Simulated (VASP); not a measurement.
# HfOs (Pm-3m) in VASP: further runs

Runs on HfOs. Level: r2SCAN. Tasks: relaxation of the atoms.

Everything below comes from runs of VASP 6.6.1. Logs are shortened: lines on timing, memory, paths and dates and some standing lists are left out, and cuts for length are marked.

## Step 1: The cell of the first run

Symmetry: Pm-3m, No. 221, cubic system. Conventional cell: a = 3.244 Å, b = 3.244 Å, c = 3.244 Å, α = 90.00°, β = 90.00°, γ = 90.00°. Within 3.7 Å of Hf (site symmetry m-3m) lie 8 Os at 2.81 Å and 6 Hf at 3.24 Å. Os (site symmetry m-3m) has 8 Hf at 2.81 Å and 6 Os at 3.24 Å within 3.7 Å.

## Step 2: Relaxation of the atoms, r2SCAN

File POSCAR:

```
HfOs
1.0
    3.2439046000      0.0000000000      0.0000000000
    0.0000000000      3.2439046000      0.0000000000
    0.0000000000      0.0000000000      3.2439046000
Hf Os
1 1
Direct
    0.0000000000      0.0000000000      0.0000000000
    0.5000000000      0.5000000000      0.5000000000
```

File INCAR.step1:

```
SYSTEM = HfOs
  ALGO = Normal
  EDIFF = 1E-4
  ENCUT = 520
  GGA = PE
  ISMEAR = -1
  LASPH = .TRUE.
  LCHARG = .FALSE.
  LREAL = .FALSE.
  LWAVE = .TRUE.
  NELM = 80
  PREC = Accurate
  SIGMA = 0.1
```

File INCAR.step2:

```
SYSTEM = HfOs
  ALGO = Normal
  EDIFF = 1E-6
  EDIFFG = -0.01
  ENCUT = 520
  IBRION = 2
  ISIF = 2
  ISMEAR = -1
  ISTART = 1
  LASPH = .TRUE.
  LCHARG = .FALSE.
  LMIXTAU = .TRUE.
  LREAL = .FALSE.
  LWAVE = .FALSE.
  METAGGA = R2SCAN
  NELM = 80
  NSW = 50
  PREC = Accurate
  SIGMA = 0.1
```

File KPOINTS:

```
k-points
0
G
  10 10 10
  0 0 0
```

Potentials or basis: VASP PAW PBE potentials, release 64 (Hf_pv, Os).

On the command line:

```console
cat potpaw_PBE.64/Hf_pv/POTCAR potpaw_PBE.64/Os/POTCAR > POTCAR
cp INCAR.step1 INCAR
mpirun -np 1 vasp_std > vasp.out
cp INCAR.step2 INCAR
mpirun -np 1 vasp_std > vasp.out
```

OUTCAR:

```text
SYSTEM = HfOs
   EDIFF = 1E-6
   EDIFFG = -0.01
   ENCUT = 520
   IBRION = 2
   ISIF = 2
   ISMEAR = -1
   ISTART = 1
   LASPH = .TRUE.
   LREAL = .FALSE.
   METAGGA = R2SCAN
   NELM = 80
   NSW = 50
   PREC = Accurate

 ion  position               nearest neighbor table
   1  0.000  0.000  0.000-   2 2.81   2 2.81   2 2.81   2 2.81   2 2.81   2 2.81   2 2.81   2 2.81

   2  0.500  0.500  0.500-   1 2.81   1 2.81   1 2.81   1 2.81   1 2.81   1 2.81   1 2.81   1 2.81

  LATTYP: Found a simple cubic cell.
 ALAT       =     3.2439046000

  Lattice vectors:

 A1 = (   3.2439046000,   0.0000000000,   0.0000000000)
 A2 = (   0.0000000000,   3.2439046000,   0.0000000000)
 A3 = (   0.0000000000,   0.0000000000,   3.2439046000)

Analysis of symmetry for initial positions (statically):
=====================================================================
 Subroutine PRICEL returns:
 Original cell was already a primitive cell.

 Routine SETGRP: Setting up the symmetry group for a
 simple cubic supercell.

 Subroutine GETGRP returns: Found 48 space group operations
 (whereof 48 operations were pure point group operations)
 out of a pool of 48 trial point group operations.

The static configuration has the point symmetry O_h .

Analysis of symmetry for dynamics (positions and initial velocities):
=====================================================================
 Subroutine PRICEL returns:
 Original cell was already a primitive cell.

 Routine SETGRP: Setting up the symmetry group for a
 simple cubic supercell.

 Subroutine GETGRP returns: Found 48 space group operations
 (whereof 48 operations were pure point group operations)
 out of a pool of 48 trial point group operations.

The dynamic configuration has the point symmetry O_h .

 Subroutine INISYM returns: Found 48 space group operations
 (whereof 48 operations are pure point group operations),
 and found     1 'primitive' translations

----------------------------------------------------------------------------------------

                                     Primitive cell

  volume of cell :      34.1353

  direct lattice vectors                    reciprocal lattice vectors
     3.243904600  0.000000000  0.000000000     0.308270471  0.000000000  0.000000000
     0.000000000  3.243904600  0.000000000     0.000000000  0.308270471  0.000000000
     0.000000000  0.000000000  3.243904600     0.000000000  0.000000000  0.308270471

  length of vectors
     3.243904600  3.243904600  3.243904600     0.308270471  0.308270471  0.308270471

  position of ions in fractional coordinates (direct lattice)
     0.000000000  0.000000000  0.000000000
     0.500000000  0.500000000  0.500000000

  ion indices of the primitive-cell ions
   primitive index   ion index
                 1           1
                 2           2

----------------------------------------------------------------------------------------

 KPOINTS: k-points

Automatic generation of k-mesh.
 Grid dimensions read from file:
 generate k-points for:   10   10   10

 Generating k-lattice:

  Cartesian coordinates                     Fractional coordinates (reciprocal lattice)
     0.030827047  0.000000000  0.000000000     0.100000000  0.000000000  0.000000000
     0.000000000  0.030827047  0.000000000     0.000000000  0.100000000  0.000000000
     0.000000000  0.000000000  0.030827047     0.000000000  0.000000000  0.100000000

  Length of vectors
     0.030827047  0.030827047  0.030827047

  Shift w.r.t. Gamma in fractional coordinates (k-lattice)
     0.000000000  0.000000000  0.000000000

 Subroutine IBZKPT returns following result:
 ===========================================

 Found     56 irreducible k-points:

 Following reciprocal coordinates:
            Coordinates               Weight
  0.000000  0.000000  0.000000      1.000000
  0.100000  0.000000  0.000000      6.000000
  0.200000  0.000000  0.000000      6.000000
  0.300000  0.000000  0.000000      6.000000
  0.400000  0.000000  0.000000      6.000000
  0.500000  0.000000  0.000000      3.000000
[... 16 lines left out ...]
  0.200000  0.100000  0.100000     24.000000
  0.300000  0.100000  0.100000     24.000000
 [... further k-points ...]
   k-points           NKPTS =     56   k-points in BZ     NKDIM =     56   number of bands    NBANDS=     13
   number of dos      NEDOS =    301   number of ions     NIONS =      2
   total plane-waves  NPLWV =  13824
   dimension x,y,z NGX =    24 NGY =   24 NGZ =   24
   dimension x,y,z NGXF=    48 NGYF=   48 NGZF=   48
   ions per type =               1   1
   NGX,Y,Z   is equivalent  to a cutoff of  12.30, 12.30, 12.30 a.u.
   NGXF,Y,Z  is equivalent  to a cutoff of  24.60, 24.60, 24.60 a.u.
 SYSTEM =  HfOs
   PREC   = accura    normal or accurate (medium, high low for compatibility)
   ISTART =      1    job   : 0-new  1-cont  2-samecut
   ICHARG =      0    charge: 1-file 2-atom 10-const
   ISPIN  =      1    spin polarized calculation?
   LNONCOLLINEAR =      F non collinear calculations
   LSORBIT =      F    spin-orbit coupling
   LASPH  =      T    aspherical Exc in radial PAW
   ENCUT  =  520.0 eV  38.22 Ry    6.18 a.u.   6.03  6.03  6.03*2*pi/ulx,y,z
   NELM   =     80;   NELMIN=  2; NELMDL=  0     # of ELM steps
   EDIFF  = 0.1E-05   stopping-criterion for ELM
   LREAL  =      F    real-space projection
   EDIFFG = -.1E-01   stopping-criterion for IOM
   NSW    =     50    number of steps for IOM
   IBRION =      2    ionic relax: 0-MD 1-quasi-New 2-CG
   NFREE  =      1    steps in history (QN), initial steepest desc. (CG)
   ISIF   =      2    stress and relaxation
   ISYM   =      2    0-nonsym 1-usesym 2-fastsym
   POTIM  = 0.5000    time-step for ionic-motion
   TEBEG  =    0.0;   TEEND  =   0.0 temperature during run
   PSTRESS=    0.0 pullay stress
   NELECT =      18.0000    total number of electrons
   NUPDOWN=      -1.0000    fix difference up-down
   EMIN   =  10.00;   EMAX   =-10.00  energy-range for DOS
   EFERMI =   0.00;   METHOD = LEGACY
   ISMEAR =    -1;   SIGMA  =   0.10  broadening in eV -4-tet -1-fermi 0-gaus
   EFERMI_NEDOS =   21; number of points for ismear=-14 and -15
   IALGO  =     38    algorithm
   IMIX   =      4    mixing-type and parameters
     AMIX     =   0.40;   BMIX     =  1.00
     AMIX_MAG =   1.60;   BMIX_MAG =  1.00
  volume/ion in A,a.u.               =      17.07       115.18
  Fermi-wavevector in a.u.,A,eV,Ry     =   1.322607  2.499365 23.800537  1.749290
  Thomas-Fermi vector in A             =   2.452276
   LORBIT       =      0    0 simple, 1 ext, 2 COOP (PROOUT), +10 PAW based schemes
   METAGGA = R2SCAN    functional components
   LHFCALC =     F    Hartree Fock is set to
   AEXX    =    0.0000 exact exchange contribution
   IVDW    =     0    specifies the selected vdW correction
   LEPSILON=     F    determine dielectric tensor
   LRPA    =     F    only Hartree local field effects (RPA)
 conjugate gradient relaxation of ions
 non-spin polarized calculation
  energy-cutoff  :      520.00
  volume of cell :       34.14
 maximum number of plane-waves:       938
   NGX = 13   NGY = 13   NGZ = 13

 number of electron      18.0000003 magnetization

 Free energy of the ion-electron system (eV)
  ---------------------------------------------------
  ext. energy  EPLUGINS =         0.00000000
  ---------------------------------------------------
  free energy    TOTEN  =       -99.82989223 eV

  energy without entropy =      -99.82011388  energy(sigma->0) =      -99.82500305

 E-fermi :   7.0053     XC(G=0): -13.8143

 val. band max:        6.8545123079   @ k =   0.5000   0.4000   0.1000
 cond. band min:       7.0663831798   @ k =   0.4000   0.1000   0.0000
 fundamental gap:      0.2118708719
 Fermi energy:         7.0053393677

 k-point     1 :       0.0000    0.0000    0.0000
  band No.  band energies     occupation
      1     -24.6077      2.00000
      2     -24.6077      2.00000
      3     -24.6077      2.00000
      4      -2.4947      2.00000
      5       1.4974      2.00000
      6       1.4974      2.00000
      7       5.2329      2.00000
      8       5.2329      2.00000
      9       5.2329      2.00000
     10       9.7481      0.00000
     11       9.7481      0.00000
     12      13.2367      0.00000
     13      13.2367      0.00000

 k-point     2 :       0.1000    0.0000    0.0000
  band No.  band energies     occupation
      1     -24.6477      2.00000
      2     -24.6061      2.00000
      3     -24.6061      2.00000
      4      -2.2579      2.00000
      5       1.6087      2.00000
      6       1.6676      2.00000
      7       5.1936      2.00000
      8       5.1936      2.00000
      9       5.3024      2.00000
     10       9.4304      0.00000
     11       9.8359      0.00000
     12      12.1201      0.00000
     13      12.1201      0.00000

 k-point     3 :       0.2000    0.0000    0.0000
  band No.  band energies     occupation
      1     -24.7510      2.00000
      2     -24.6020      2.00000
      3     -24.6020      2.00000
      4      -1.5774      2.00000
      5       1.9334      2.00000
      6       2.1061      2.00000
      7       5.1026      2.00000
      8       5.1026      2.00000
      9       5.4960      2.00000
     10       8.6088      0.00000
     11       9.9282      0.00000
     12      10.6525      0.00000
     13      10.6525      0.00000
[... 305 lines left out ...]
 k-point    23 :       0.2000    0.1000    0.1000
  band No.  band energies     occupation
      1     -24.7445      2.00000
      2     -24.6385      2.00000
      3     -24.6338      2.00000
      4      -1.1746      2.00000
      5       2.1966      2.00000
      6       2.3557      2.00000
      7       4.7497      2.00000
      8       4.8270      2.00000
      9       5.5996      2.00000
     10       8.9350      0.00000
     11       9.2914      0.00000
     12       9.8133      0.00000
     13      10.6663      0.00000

 k-point    24 :       0.3000    0.1000    0.1000
  band No.  band energies     occupation
      1     -24.8649      2.00000
      2     -24.6289      2.00000
      3     -24.6288      2.00000
      4      -0.2295      2.00000
      5       2.6260      2.00000
      6       2.7821      2.00000
      7       4.6439      2.00000
      8       4.6488      2.00000
      9       5.4636      2.00000
     10       8.1541      0.00002
     11       8.8319      0.00000
     12       9.5448      0.00000
     13       9.9037      0.00000

 [... further k-points ...]

------------------------ aborting loop because EDIFF is reached ----------------------------------------

  FORCE on cell =-STRESS in cart. coord.  units (eV):
  Direction    XX          YY          ZZ          XY          YZ          ZX
  --------------------------------------------------------------------------------------
  -------------------------------------------------------------------------------------
  Total       -0.2558455     -0.2558455     -0.2558455      0.0000000      0.0000000     -0.0000000
  in kB      -12.0083714    -12.0083714    -12.0083714      0.0000000      0.0000000     -0.0000000
  external PRESSURE =     -12.0083714 kB  Pullay stress =       0.0000000 kB

 VOLUME and BASIS-vectors are now :
 -----------------------------------------------------------------------------
  energy-cutoff  :      520.00
  volume of cell :       34.14
      direct lattice vectors                 reciprocal lattice vectors
     3.243904600  0.000000000  0.000000000     0.308270471  0.000000000  0.000000000
     0.000000000  3.243904600  0.000000000     0.000000000  0.308270471  0.000000000
     0.000000000  0.000000000  3.243904600     0.000000000  0.000000000  0.308270471

 POSITION                                       TOTAL-FORCE (eV/Angst)
 -----------------------------------------------------------------------------------
      0.00000      0.00000      0.00000         0.000000      0.000000      0.000000
      1.62195      1.62195      1.62195         0.000000      0.000000      0.000000
 -----------------------------------------------------------------------------------
    total drift:                                0.000000      0.000000     -0.000000

  FREE ENERGIE OF THE ION-ELECTRON SYSTEM (eV)
  ---------------------------------------------------
  free  energy   TOTEN  =       -99.8298922289 eV

  energy  without entropy=      -99.8201138794  energy(sigma->0) =      -99.82500305

 reached required accuracy - stopping structural energy minimisation
```

Run time: 25 s. Hardware: 1 thread of Intel Xeon 6975P-C (Granite Rapids), shared host; peak memory 0.16 GiB.

Results:

```yaml
Free_energy: -99.8299 eV
Pressure_after_relaxing: -1.2 GPa
Band_gap_on_the_k_mesh: zero (bands 9 and 10 overlap by 1.48 eV)
```

Final structure:
```yaml
crystal:
  lattice:
    - [3.24390, 0.00000, 0.00000]
    - [0.00000, 3.24390, 0.00000]
    - [0.00000, 0.00000, 3.24390]
  atoms:
    - { symbol: Hf, position: [0.00000, 0.00000, 0.00000] }
    - { symbol: Os, position: [0.50000, 0.50000, 0.50000] }
```

Caveat: the relaxation stopped at its first step, so nothing moved; the PAW data sets were made with another functional, which shifts forces and pressure a little; spin-orbit coupling is left out, which moves the levels of the heavy elements.

## Step 3: Relaxation of the atoms, r2SCAN

This run uses another cell than the first one, of 17.41 Å³/atom.

File POSCAR:

```
HfOs
1.0
    3.2653880400      0.0000000000      0.0000000000
    0.0000000000      3.2653880400      0.0000000000
    0.0000000000      0.0000000000      3.2653880400
Hf Os
1 1
Direct
    0.0000000000      0.0000000000      0.0000000000
    0.5000000000      0.5000000000      0.5000000000
```

File INCAR.step1:

```
SYSTEM = HfOs
PREC = Accurate
ENCUT = 520
ISMEAR = -1
SIGMA = 0.1
LREAL = .FALSE.
LASPH = .TRUE.
NELM = 80
GGA = PE
ALGO = Normal
EDIFF = 1E-4
LWAVE = .TRUE.
LCHARG = .FALSE.
```

File INCAR.step2:

```
SYSTEM = HfOs
PREC = Accurate
ENCUT = 520
EDIFF = 1E-6
ISMEAR = -1
SIGMA = 0.1
LREAL = .FALSE.
LASPH = .TRUE.
NELM = 80
ALGO = Normal
ISIF = 2
LWAVE = .FALSE.
LCHARG = .FALSE.
METAGGA = R2SCAN
LMIXTAU = .TRUE.
IBRION = 2
NSW = 50
EDIFFG = -0.01
ISTART = 1
```

File KPOINTS:

```
Automatic mesh
0
G
  10 10 10
  0 0 0
```

Potentials or basis: VASP PAW PBE potentials, release 64 (Hf_pv, Os).

On the command line:

```console
cat potpaw_PBE.64/Hf_pv/POTCAR potpaw_PBE.64/Os/POTCAR > POTCAR
cp INCAR.step1 INCAR
mpirun -np 1 vasp_std > vasp.out
cp INCAR.step2 INCAR
mpirun -np 1 vasp_std > vasp.out
```

It took 24 s on 1 thread of Intel Xeon 6975P-C (Granite Rapids), shared host; peak memory 0.16 GiB.

It converged, with:

```
Free energy             : -99.8154 eV
Pressure after relaxing : -5.7 GPa
Band gap on the k mesh  : zero (bands 9 and 10 overlap by 1.35 eV)
```

Final structure:
```
Hf Os
1.0
     3.26539    0.00000    0.00000
     0.00000    3.26539    0.00000
     0.00000    0.00000    3.26539
Hf Os
1 1
Direct
  0.00000 0.00000 0.00000
  0.50000 0.50000 0.50000
```

Levels at points of the mesh, in eV from the Fermi level:
```
           k point  band 6  band 7  band 8  band 9  band 10  band 11  band 12  band 13
(0.00, 0.00, 0.00)   -5.36   -1.74   -1.74   -1.74     2.70     2.70     6.09     6.09
(0.50, 0.00, 0.00)   -3.59   -2.01   -2.01   -0.88    -0.79     1.10     1.43     1.43
(0.50, 0.50, 0.00)   -3.51   -3.51    0.56    0.56     0.62     0.77     3.37     6.23
(0.50, 0.50, 0.50)   -3.51   -2.14   -2.14   -2.14     0.72     0.72     4.29     6.45
```

Caveat: the relaxation stopped at its first step, so nothing moved; the PAW data sets were made with another functional, which shifts forces and pressure a little; spin-orbit coupling is left out, which moves the levels of the heavy elements.

The gap in the log of VASP goes by the Fermi energy; the results here count the filled bands.